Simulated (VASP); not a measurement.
# CdCu17P6 (a cell with a defect) in VASP: single point with PBE

Aim: the single point of CdCu17P6 (a cell with a defect) with PBE.

All numbers are computed with VASP 6.6.1; they aren't measurements. Logs are shortened: lines on timing, memory, paths and dates and some standing lists are left out, and cuts for length are marked.

## (1) The structure

The cell holds a defect, 24 atoms: a = 6.999 Å, b = 6.999 Å, c = 7.136 Å, α = 90.00°, β = 90.00°, γ = 120.00°.

## (2) Single point, PBE

Contents of INCAR:

```
PREC     = Accurate       # precision mode
ENCUT    = 520            # plane-wave cutoff, eV
EDIFF    = 1E-6           # SCF threshold, eV
ISMEAR   = -1             # smearing method
SIGMA    = 0.01           # smearing width, eV
LREAL    = Auto         
LASPH    = True           # aspherical terms in the spheres
NELM     = 100            # most SCF steps
ALGO     = Fast           # electronic algorithm
ISIF     = 2              # what is computed and relaxed
LWAVE    = False          # write WAVECAR
LCHARG   = False          # write CHGCAR
GGA      = PE             # functional
NBANDS   = 132            # bands
NELECT   = 228.0
```

Contents of KPOINTS:

```
regular mesh
0
Gamma
  3 3 3
```

Contents of POSCAR:

```
CdCu17P6
1.0
    6.9986000000      0.0000000000      0.0000000000
   -3.4993000000      6.0609653909      0.0000000000
    0.0000000000      0.0000000000      7.1357000000
Cu Cd P
17 1 6
Direct
    0.7638511099     -0.0122738156      0.5685253708
    0.6833028717      0.7093190057      0.0846574955
    0.0122738156      0.7761249255      0.5685253708
    0.2906809943     -0.0260161340      0.0846574955
    0.2238750745      0.2361488901      0.5685253708
    0.0260161340      0.3166971283      0.0846574955
    0.6447296461      0.0353257398      0.9183729452
    0.6228057718      0.5836142466      0.4338091857
   -0.0353257398      0.6094039063      0.9183729452
    0.4163857534      0.0391915252      0.4338091857
    0.3905960937      0.3552703539      0.9183729452
   -0.0391915252      0.3771942282      0.4338091857
    0.6666666667      0.3333333333      0.1797764537
    0.6666666667      0.3333333333      0.6779367473
    0.3333333333      0.6666666667      0.2511948771
    0.0000000000      0.0000000000      0.8657150023
    0.0000000000      0.0000000000      0.2873668688
    0.3333333333      0.6666666667      0.6547219523
    0.6682021609      0.0029736172      0.2444292592
    0.6885368813      0.6682415036      0.7607684431
   -0.0029736172      0.6652285437      0.2444292592
    0.3317584964      0.0202953777      0.7607684431
    0.3347714563      0.3317978391      0.2444292592
   -0.0202953777      0.3114631187      0.7607684431
```

Potentials or basis: VASP PAW PBE potentials, release 64 (Cu, Cd, P).

On the command line:

```console
$ cat potpaw_PBE.64/Cu/POTCAR potpaw_PBE.64/Cd/POTCAR potpaw_PBE.64/P/POTCAR > POTCAR
$ mpirun -np 1 vasp_std > vasp.out
```

OUTCAR:

```text
PREC = Accurate
   ENCUT = 520
   EDIFF = 1E-6
   ISMEAR = -1
   LREAL = Auto
   LASPH = True
   NELM = 100
   ISIF = 2
   GGA = PE
   NELECT = 228.0

 ion  position               nearest neighbor table
   1  0.764  0.988  0.569-  24 2.42  19 2.42  20 2.45  12 2.55  17 2.57  16 2.66   8 2.67   7 2.70
                            18 2.78   5 2.79   3 2.79
   2  0.683  0.709  0.085-  20 2.33  19 2.40  17 2.58  11 2.58  15 2.60   8 2.61  21 2.63  16 2.64
                            13 2.66   9 2.67   7 2.70  23 2.79
   3  0.012  0.776  0.569-  20 2.42  21 2.42  22 2.45   8 2.55  17 2.57  16 2.66  10 2.67   9 2.70
                            18 2.78   5 2.79   1 2.79
   4  0.291  0.974  0.085-  22 2.33  21 2.40  17 2.58   7 2.58  15 2.60  10 2.61  23 2.63  16 2.64
                            13 2.66  11 2.67   9 2.70  19 2.79
   5  0.224  0.236  0.569-  22 2.42  23 2.42  24 2.45  10 2.55  17 2.57  16 2.66  12 2.67  11 2.70
                            18 2.78   3 2.79   1 2.79
   6  0.026  0.317  0.085-  24 2.33  23 2.40  17 2.58   9 2.58  15 2.60  12 2.61  19 2.63  16 2.64
                            13 2.66   7 2.67  11 2.70  21 2.79
   7  0.645  0.035  0.918-  19 2.35  22 2.42  24 2.44   4 2.58  14 2.65  16 2.65   6 2.67   2 2.70
                             1 2.70  13 2.74  18 3.05
   8  0.623  0.584  0.434-  23 2.33  20 2.39   3 2.55  14 2.60   2 2.61  13 2.64   1 2.67  15 2.71
                            21 2.74  18 2.85
   9  0.965  0.609  0.918-  21 2.35  24 2.42  20 2.44   6 2.58  14 2.65  16 2.65   2 2.67   4 2.70
                             3 2.70  13 2.74  18 3.05
  10  0.416  0.039  0.434-  19 2.33  22 2.39   5 2.55  14 2.60   4 2.61  13 2.64   3 2.67  15 2.71
                            23 2.74  18 2.85
  11  0.391  0.355  0.918-  23 2.35  20 2.42  22 2.44   2 2.58  14 2.65  16 2.65   4 2.67   6 2.70
                             5 2.70  13 2.74  18 3.05
  12  0.961  0.377  0.434-  21 2.33  24 2.39   1 2.55  14 2.60   6 2.61  13 2.64   5 2.67  15 2.71
                            19 2.74  18 2.85
  13  0.667  0.333  0.180-  19 2.36  21 2.36  23 2.36  12 2.64  10 2.64   8 2.64   6 2.66   4 2.66
                             2 2.66   7 2.74   9 2.74  11 2.74
  14  0.667  0.333  0.678-  24 2.35  22 2.35  20 2.35  12 2.60  10 2.60   8 2.60   7 2.65   9 2.65
                            11 2.65
  15  0.333  0.667  0.251-  21 2.35  19 2.35  23 2.35   4 2.60   6 2.60   2 2.60  10 2.71  12 2.71
                             8 2.71  18 2.88
  16  0.000  0.000  0.866-  20 2.38  24 2.38  22 2.38   6 2.64   2 2.64   4 2.64   9 2.65  11 2.65
                             7 2.65   5 2.66   3 2.66   1 2.66
  17  0.000  0.000  0.287-  21 2.35  23 2.35  19 2.35   5 2.57   3 2.57   1 2.57   6 2.58   2 2.58
                             4 2.58
  18  0.333  0.667  0.655-  22 2.59  24 2.59  20 2.59   3 2.78   1 2.78   5 2.78  10 2.85  12 2.85
                             8 2.85  15 2.88   9 3.05   7 3.05  11 3.05
  19  0.668  0.003  0.244-  10 2.33  15 2.35   7 2.35  17 2.35  13 2.36   2 2.40   1 2.42   6 2.63
                            12 2.74   4 2.79
  20  0.689  0.668  0.761-   2 2.33  14 2.35  16 2.38   8 2.39  11 2.42   3 2.42   9 2.44   1 2.45
                            18 2.59
  21  0.997  0.665  0.244-  12 2.33  15 2.35   9 2.35  17 2.35  13 2.36   4 2.40   3 2.42   2 2.63
[... 192 lines left out ...]
  volume/ion in A,a.u.               =      12.61        85.11
  Fermi-wavevector in a.u.,A,eV,Ry     =   1.489555  2.814851 30.188261  2.218775
  Thomas-Fermi vector in A             =   2.602449
   LORBIT       =      0    0 simple, 1 ext, 2 COOP (PROOUT), +10 PAW based schemes
   GGA     = PE    functional components
   LHFCALC =     F    Hartree Fock is set to
   AEXX    =    0.0000 exact exchange contribution
   IVDW    =     0    specifies the selected vdW correction
   LEPSILON=     F    determine dielectric tensor
   LRPA    =     F    only Hartree local field effects (RPA)
 non-spin polarized calculation
 RMM-DIIS sequential band-by-band and
  energy-cutoff  :      520.00
  volume of cell :      302.68
 maximum number of plane-waves:      8178
 NGX is ok and might be reduce to    54
   NGX = 25   NGY = 25   NGZ = 27

 number of electron     227.9999975 magnetization

 Free energy of the ion-electron system (eV)
  ---------------------------------------------------
  ext. energy  EPLUGINS =         0.00000000
  ---------------------------------------------------
  free energy    TOTEN  =      -104.84386386 eV

  energy without entropy =     -104.84259998  energy(sigma->0) =     -104.84323192

 E-fermi :   8.6855     XC(G=0): -12.2583

 val. band max:        8.6840833439   @ k =   0.0000   0.0000   0.3333
 cond. band min:       8.8549969955   @ k =  -0.3333  -0.3333   0.3333
 fundamental gap:      0.1709136516
 Fermi energy:         8.6855059056

 k-point     1 :       0.0000    0.0000    0.0000
  band No.  band energies     occupation
      1      -4.9841      2.00000
      2      -3.8172      2.00000
      3      -3.3895      2.00000
      4      -3.3895      2.00000
      5      -3.1822      2.00000
      6      -3.1822      2.00000
[... 1021 lines left out ...]
    125      11.4224      0.00000
    126      11.4962      0.00000
 [bands above 126 left out]

------------------------ aborting loop because EDIFF is reached ----------------------------------------

  FORCE on cell =-STRESS in cart. coord.  units (eV):
  Direction    XX          YY          ZZ          XY          YZ          ZX
  --------------------------------------------------------------------------------------
  -------------------------------------------------------------------------------------
  Total       -2.5786148     -2.5786148     -4.1292095      0.0000002      0.0000000     -0.0000000
  in kB      -13.6492093    -13.6492093    -21.8568686      0.0000008      0.0000000     -0.0000000
  external PRESSURE =     -16.3850958 kB  Pullay stress =       0.0000000 kB

 VOLUME and BASIS-vectors are now :
 -----------------------------------------------------------------------------
  energy-cutoff  :      520.00
  volume of cell :      302.68
      direct lattice vectors                 reciprocal lattice vectors
     6.998600000  0.000000000  0.000000000     0.142885720  0.082495109  0.000000000
    -3.499300000  6.060965391  0.000000000     0.000000000  0.164990218  0.000000000
     0.000000000  0.000000000  7.135700000     0.000000000  0.000000000  0.140140421

 POSITION                                       TOTAL-FORCE (eV/Angst)
 -----------------------------------------------------------------------------------
      1.88954      5.98657      4.05683         0.007294      0.008707     -0.003696
      2.30004      4.29916      0.60409        -0.000726     -0.007470      0.009313
     -2.62999      4.70407      4.05683        -0.011188      0.001963     -0.003696
     -1.37390      5.90328      0.60409         0.006832      0.003106      0.009313
      0.74046      1.43129      4.05683         0.003894     -0.010670     -0.003696
     -0.92614      1.91949      0.60409        -0.006106      0.004364      0.009313
[... 16 lines left out ...]
      1.18187      2.01102      1.74417         0.014770     -0.034900      0.006325
      5.76666      1.88777      5.42862         0.009585      0.009878     -0.008459
 -----------------------------------------------------------------------------------
    total drift:                                0.000012      0.000017      0.000893

  FREE ENERGIE OF THE ION-ELECTRON SYSTEM (eV)
  ---------------------------------------------------
  free  energy   TOTEN  =      -104.8438638563 eV

  energy  without entropy=     -104.8425999830  energy(sigma->0) =     -104.84323192
```

stdout:

```text
POSCAR found type information on POSCAR CuCdP
 POSCAR found :  3 types and      24 ions
 scaLAPACK will be used
 LDA part: xc-table for (Slater+PW92), standard interpolation
 POSCAR, INCAR and KPOINTS ok, starting setup
 FFT: planning ... GRIDC
 FFT: planning ... GRID_SOFT
 FFT: planning ... GRID
 WAVECAR not read
 entering main loop
 the old and the new charge density differ
 old charge density:   229.00000 new  228.00000
    0.388E+01
```

Run time: 17 min. Hardware: 1 thread of Intel Xeon Platinum 8488C (Sapphire Rapids), shared host; peak memory 0.53 GiB.

What came out:

| Quantity | Value |
| --- | --- |
| Free energy | -104.8439 eV |
| Largest force | 0.038 eV/Å |
| Band gap on the k mesh | none (metal or under the smearing width) |

Forces on the atoms (eV/Å):
```
Cu   0.007  0.009 -0.004
Cu  -0.001 -0.007  0.009
Cu  -0.011  0.002 -0.004
Cu   0.007  0.003  0.009
Cu   0.004 -0.011 -0.004
Cu  -0.006  0.004  0.009
Cu  -0.002 -0.010  0.002
Cu   0.014  0.007 -0.006
Cu   0.010  0.004  0.002
Cu  -0.013  0.009 -0.006
Cu  -0.008  0.007  0.002
Cu  -0.002 -0.016 -0.006
Cu   0.000  0.000  0.003
Cu   0.000  0.000 -0.002
Cu   0.000  0.000 -0.018
Cu   0.000  0.000 -0.003
Cu   0.000  0.000 -0.003
Cd   0.000  0.000  0.023
P    0.023  0.030  0.006
P   -0.013  0.003 -0.008
P   -0.038  0.005  0.006
P    0.004 -0.013 -0.008
P    0.015 -0.035  0.006
P    0.010  0.010 -0.008
```

Levels at points of the mesh, in eV from the Fermi level:
| k point | band 110 | band 111 | band 112 | band 113 | band 114 | band 115 | band 116 | band 117 | band 118 | band 119 |
| --- | --- | --- | --- | --- | --- | --- | --- | --- | --- | --- |
| (0.00, 0.00, 0.00) | -1.40 | -1.10 | -0.37 | -0.14 | -0.14 | -0.06 | 0.30 | 0.30 | 0.63 | 1.74 |

Caveat: the cell carries a net charge on a neutralising background, which shifts energy and pressure; the cell is charged against a uniform background, so pressure and absolute levels hang on convention.
